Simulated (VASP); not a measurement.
# Co3W (Pm-3m) in VASP: single point with PBEsol

Aim: the single point of Co3W with PBEsol.

Everything below comes from runs of VASP 6.6.1. Logs are shortened: lines on timing, memory, paths and dates and some standing lists are left out, and cuts for length are marked.

### 1 The crystal as given

The structure is cubic, space group Pm-3m (No. 221). Conventional cell: a = 3.567 Å, b = 3.567 Å, c = 3.567 Å, α = 90.00°, β = 90.00°, γ = 90.00°. Co (site symmetry 4/mmm) is surrounded by 8 Co at 2.52 Å and 4 W at 2.52 Å. W (site symmetry m-3m) is surrounded by 12 Co at 2.52 Å.

The cell comes from a database or a generator and needn't be the stable form of this composition.

### 2 Single point, PBEsol, collinear spin, typed start

Input file INCAR:

```
PREC     = Accurate       # precision mode
ENCUT    = 520            # plane-wave cutoff, eV
EDIFF    = 1E-7           # SCF threshold, eV
ISMEAR   = 0              # smearing method
SIGMA    = 0.1            # smearing width, eV
LREAL    = False          # projectors in reciprocal space
LASPH    = True           # aspherical terms in the spheres
NELM     = 150            # most SCF steps
ALGO     = Normal         # electronic algorithm
ISIF     = 2              # what is computed and relaxed
LWAVE    = False          # write WAVECAR
LCHARG   = False          # write CHGCAR
ISPIN    = 2              # spin polarisation
MAGMOM   = -3 -3 -3 0     # initial moments
LORBIT   = 11             # projections on sites
LMAXMIX  = 4              # l up to which the mixer works
GGA      = PS             # functional
NBANDS   = 32             # bands
```

Input file KPOINTS:

```
Automatic mesh
0
Gamma
  6 6 6
```

Input file POSCAR:

```
Co3W
1.0
    3.5668730067      0.0000000000      0.0000000000
    0.0000000000      3.5668730067      0.0000000000
    0.0000000000      0.0000000000      3.5668730067
Co W
3 1
Direct
    0.5000000000      0.5000000000      0.0000000000
    0.5000000000      0.0000000000      0.5000000000
    0.0000000000      0.5000000000      0.5000000000
    0.0000000000      0.0000000000      0.0000000000
```

Potentials or basis: VASP PAW PBE potentials, release 64 (Co, W_sv).

Command:

```console
$ cat potpaw_PBE.64/Co/POTCAR potpaw_PBE.64/W_sv/POTCAR > POTCAR
$ mpirun -np 1 vasp_std > vasp.out
```

OUTCAR:

```text
PREC = Accurate
   ENCUT = 520
   EDIFF = 1E-7
   ISMEAR = 0
   LREAL = False
   LASPH = True
   NELM = 150
   ISIF = 2
   ISPIN = 2
   LORBIT = 11
   GGA = PS

 ion  position               nearest neighbor table
   1  0.500  0.500  0.000-   2 2.52   3 2.52   4 2.52   2 2.52   3 2.52   2 2.52   4 2.52   2 2.52
                             3 2.52   4 2.52   3 2.52   4 2.52
   2  0.500  0.000  0.500-   1 2.52   3 2.52   4 2.52   1 2.52   4 2.52   1 2.52   3 2.52   1 2.52
                             3 2.52   4 2.52   4 2.52   3 2.52
   3  0.000  0.500  0.500-   1 2.52   2 2.52   4 2.52   1 2.52   4 2.52   2 2.52   4 2.52   4 2.52
                             1 2.52   2 2.52   1 2.52   2 2.52
   4  0.000  0.000  0.000-   1 2.52   2 2.52   3 2.52   2 2.52   3 2.52   1 2.52   3 2.52   3 2.52
                             1 2.52   2 2.52   2 2.52   1 2.52

  LATTYP: Found a simple cubic cell.
 ALAT       =     3.5668730067

  Lattice vectors:

 A1 = (   3.5668730067,   0.0000000000,   0.0000000000)
 A2 = (   0.0000000000,   3.5668730067,   0.0000000000)
 A3 = (   0.0000000000,   0.0000000000,   3.5668730067)

Analysis of symmetry for initial positions (statically):
=====================================================================
 Subroutine PRICEL returns:
 Original cell was already a primitive cell.

 Routine SETGRP: Setting up the symmetry group for a
 simple cubic supercell.

 Subroutine GETGRP returns: Found 48 space group operations
 (whereof 48 operations were pure point group operations)
 out of a pool of 48 trial point group operations.

The static configuration has the point symmetry O_h .

Analysis of symmetry for dynamics (positions and initial velocities):
=====================================================================
 Subroutine PRICEL returns:
 Original cell was already a primitive cell.

 Routine SETGRP: Setting up the symmetry group for a
 simple cubic supercell.

 Subroutine GETGRP returns: Found 48 space group operations
 (whereof 48 operations were pure point group operations)
 out of a pool of 48 trial point group operations.

The dynamic configuration has the point symmetry O_h .

Analysis of structural, dynamic, and magnetic symmetry:
=====================================================================
 Subroutine PRICEL returns:
 Original cell was already a primitive cell.

 Routine SETGRP: Setting up the symmetry group for a
 simple cubic supercell.

 Subroutine GETGRP returns: Found 48 space group operations
 (whereof 48 operations were pure point group operations)
 out of a pool of 48 trial point group operations.

The overall configuration has the point symmetry O_h .

 Subroutine INISYM returns: Found 48 space group operations
 (whereof 48 operations are pure point group operations),
 and found     1 'primitive' translations

----------------------------------------------------------------------------------------

                                     Primitive cell

  volume of cell :      45.3798

  direct lattice vectors                    reciprocal lattice vectors
     3.566873007  0.000000000  0.000000000     0.280357612  0.000000000  0.000000000
     0.000000000  3.566873007  0.000000000     0.000000000  0.280357612  0.000000000
     0.000000000  0.000000000  3.566873007     0.000000000  0.000000000  0.280357612

  length of vectors
     3.566873007  3.566873007  3.566873007     0.280357612  0.280357612  0.280357612

  position of ions in fractional coordinates (direct lattice)
     0.500000000  0.500000000  0.000000000
     0.500000000  0.000000000  0.500000000
     0.000000000  0.500000000  0.500000000
     0.000000000  0.000000000  0.000000000

  ion indices of the primitive-cell ions
   primitive index   ion index
                 1           1
                 2           2
                 3           3
                 4           4

----------------------------------------------------------------------------------------

 KPOINTS: Automatic mesh

Automatic generation of k-mesh.
 Grid dimensions read from file:
 generate k-points for:    6    6    6

 Generating k-lattice:

  Cartesian coordinates                     Fractional coordinates (reciprocal lattice)
     0.046726269  0.000000000  0.000000000     0.166666667  0.000000000  0.000000000
     0.000000000  0.046726269  0.000000000     0.000000000  0.166666667  0.000000000
     0.000000000  0.000000000  0.046726269     0.000000000  0.000000000  0.166666667

  Length of vectors
     0.046726269  0.046726269  0.046726269

  Shift w.r.t. Gamma in fractional coordinates (k-lattice)
     0.000000000  0.000000000  0.000000000

 Subroutine IBZKPT returns following result:
 ===========================================

 Found     20 irreducible k-points:

 Following reciprocal coordinates:
            Coordinates               Weight
  0.000000  0.000000  0.000000      1.000000
  0.166667  0.000000  0.000000      6.000000
  0.333333  0.000000  0.000000      6.000000
  0.500000  0.000000  0.000000      3.000000
  0.166667  0.166667  0.000000     12.000000
  0.333333  0.166667  0.000000     24.000000
[... 12 lines left out ...]
  0.500000  0.500000  0.333333      6.000000
  0.500000  0.500000  0.500000      1.000000
   k-points           NKPTS =     20   k-points in BZ     NKDIM =     20   number of bands    NBANDS=     32
   number of dos      NEDOS =    301   number of ions     NIONS =      4
   total plane-waves  NPLWV =  21952
   dimension x,y,z NGX =    28 NGY =   28 NGZ =   28
   dimension x,y,z NGXF=    56 NGYF=   56 NGZF=   56
   ions per type =               3   1
   NGX,Y,Z   is equivalent  to a cutoff of  13.05, 13.05, 13.05 a.u.
   NGXF,Y,Z  is equivalent  to a cutoff of  26.10, 26.10, 26.10 a.u.
 SYSTEM =  unknown system
   PREC   = accura    normal or accurate (medium, high low for compatibility)
   ISTART =      0    job   : 0-new  1-cont  2-samecut
   ICHARG =      2    charge: 1-file 2-atom 10-const
   ISPIN  =      2    spin polarized calculation?
   LNONCOLLINEAR =      F non collinear calculations
   LSORBIT =      F    spin-orbit coupling
   LASPH  =      T    aspherical Exc in radial PAW
   ENCUT  =  520.0 eV  38.22 Ry    6.18 a.u.   6.63  6.63  6.63*2*pi/ulx,y,z
   NELM   =    150;   NELMIN=  2; NELMDL= -5     # of ELM steps
   EDIFF  = 0.1E-06   stopping-criterion for ELM
   LREAL  =      F    real-space projection
   EDIFFG = 0.1E-05   stopping-criterion for IOM
   NSW    =      0    number of steps for IOM
   IBRION =     -1    ionic relax: 0-MD 1-quasi-New 2-CG
   NFREE  =      0    steps in history (QN), initial steepest desc. (CG)
   ISIF   =      2    stress and relaxation
   ISYM   =      2    0-nonsym 1-usesym 2-fastsym
   POTIM  = 0.5000    time-step for ionic-motion
   TEBEG  =    0.0;   TEEND  =   0.0 temperature during run
   PSTRESS=    0.0 pullay stress
   NELECT =      41.0000    total number of electrons
   NUPDOWN=      -1.0000    fix difference up-down
   EMIN   =  10.00;   EMAX   =-10.00  energy-range for DOS
   EFERMI =   0.00;   METHOD = LEGACY
   ISMEAR =     0;   SIGMA  =   0.10  broadening in eV -4-tet -1-fermi 0-gaus
   EFERMI_NEDOS =   21; number of points for ismear=-14 and -15
   IALGO  =     38    algorithm
   IMIX   =      4    mixing-type and parameters
     AMIX     =   0.40;   BMIX     =  1.00
     AMIX_MAG =   1.60;   BMIX_MAG =  1.00
  volume/ion in A,a.u.               =      11.34        76.56
  Fermi-wavevector in a.u.,A,eV,Ry     =   1.582639  2.990754 34.079131  2.504746
  Thomas-Fermi vector in A             =   2.682531
   LORBIT       =     11    0 simple, 1 ext, 2 COOP (PROOUT), +10 PAW based schemes
   GGA     = PS    functional components
   LHFCALC =     F    Hartree Fock is set to
   AEXX    =    0.0000 exact exchange contribution
   IVDW    =     0    specifies the selected vdW correction
   LEPSILON=     F    determine dielectric tensor
   LRPA    =     F    only Hartree local field effects (RPA)
 spin polarized calculation
 Gauss-broadening in eV      SIGMA  =   0.10
  energy-cutoff  :      520.00
  volume of cell :       45.38
 maximum number of plane-waves:      1233
 NGX is ok and might be reduce to    28
   NGX = 13   NGY = 13   NGZ = 13

 number of electron      41.0000029 magnetization       0.1693291

 number of electron      41.0000030 magnetization      -0.5543398

 Free energy of the ion-electron system (eV)
  ---------------------------------------------------
  ext. energy  EPLUGINS =         0.00000000
  ---------------------------------------------------
  free energy    TOTEN  =       -37.39333393 eV

  energy without entropy =      -37.37656454  energy(sigma->0) =      -37.38494924

 E-fermi :  11.3974     XC(G=0): -14.0266

 val. band max:       11.3847245478   @ k =   0.1667   0.1667   0.0000
 cond. band min:      11.4066334862   @ k =   0.1667   0.1667   0.0000
 fundamental gap:      0.0219089384
 Fermi energy:        11.3973875989

 spin component 1

 k-point     1 :       0.0000    0.0000    0.0000
  band No.  band energies     occupation
      1     -63.0376      1.00000
      2     -27.2347      1.00000
      3     -27.2347      1.00000
      4     -27.2347      1.00000
      5       1.8458      1.00000
      6       5.4326      1.00000
[... 689 lines left out ...]
     31      21.4018      0.00000
     32      21.4018      0.00000
 Fermi energy:        11.3973875989

 spin component 2

 k-point     1 :       0.0000    0.0000    0.0000
  band No.  band energies     occupation
      1     -63.0056      1.00000
      2     -27.1920      1.00000
      3     -27.1920      1.00000
      4     -27.1920      1.00000
      5       1.8608      1.00000
      6       5.3910      1.00000
[... 689 lines left out ...]
     31      21.3542      0.00000
     32      21.3542      0.00000

------------------------ aborting loop because EDIFF is reached ----------------------------------------

  FORCE on cell =-STRESS in cart. coord.  units (eV):
  Direction    XX          YY          ZZ          XY          YZ          ZX
  --------------------------------------------------------------------------------------
  -------------------------------------------------------------------------------------
  Total       -1.2597134     -1.2597134     -1.2597134     -0.0000000     -0.0000000      0.0000000
  in kB      -44.4753510    -44.4753510    -44.4753510     -0.0000000     -0.0000000      0.0000000
  external PRESSURE =     -44.4753510 kB  Pullay stress =       0.0000000 kB

 VOLUME and BASIS-vectors are now :
 -----------------------------------------------------------------------------
  energy-cutoff  :      520.00
  volume of cell :       45.38
      direct lattice vectors                 reciprocal lattice vectors
     3.566873007  0.000000000  0.000000000     0.280357612  0.000000000  0.000000000
     0.000000000  3.566873007  0.000000000     0.000000000  0.280357612  0.000000000
     0.000000000  0.000000000  3.566873007     0.000000000  0.000000000  0.280357612

 POSITION                                       TOTAL-FORCE (eV/Angst)
 -----------------------------------------------------------------------------------
      1.78344      1.78344      0.00000         0.000000      0.000000      0.000000
      1.78344      0.00000      1.78344         0.000000      0.000000      0.000000
      0.00000      1.78344      1.78344         0.000000      0.000000      0.000000
      0.00000      0.00000      0.00000         0.000000      0.000000      0.000000
 -----------------------------------------------------------------------------------
    total drift:                                0.000000      0.000000      0.000000

  FREE ENERGIE OF THE ION-ELECTRON SYSTEM (eV)
  ---------------------------------------------------
  free  energy   TOTEN  =       -37.3933339270 eV

  energy  without entropy=      -37.3765645430  energy(sigma->0) =      -37.38494924

 total charge

# of ion       s       p       d       tot
------------------------------------------
    1        0.516   0.601   7.379   8.496
    2        0.516   0.601   7.379   8.496
    3        0.516   0.601   7.379   8.496
    4        2.450   6.336   3.299  12.085
--------------------------------------------------
tot          3.997   8.141  25.437  37.575

 magnetization (x)

# of ion       s       p       d       tot
------------------------------------------
    1        0.002   0.008  -0.228  -0.218
    2        0.002   0.008  -0.228  -0.218
    3        0.002   0.008  -0.228  -0.218
    4        0.003   0.009   0.067   0.078
--------------------------------------------------
tot          0.009   0.031  -0.616  -0.575
```

Wall time 37 s (1 thread of Intel Xeon 6975P-C (Granite Rapids), shared host); peak memory 0.19 GiB.

Results:

| Property | Result |
| --- | --- |
| Free energy | -37.3933 eV |
| Pressure | -4.4 GPa |
| Band gap on the k mesh | none (metal or under the smearing width) |
| Net moment | -0.55 μB per cell |
| Site moments | Co -0.22; W +0.08 μB |
| Valence electrons inside the program's atomic spheres | Co 8.50; W 12.09 |

Caveat: the PAW data sets were made with another functional, which shifts forces and pressure a little.
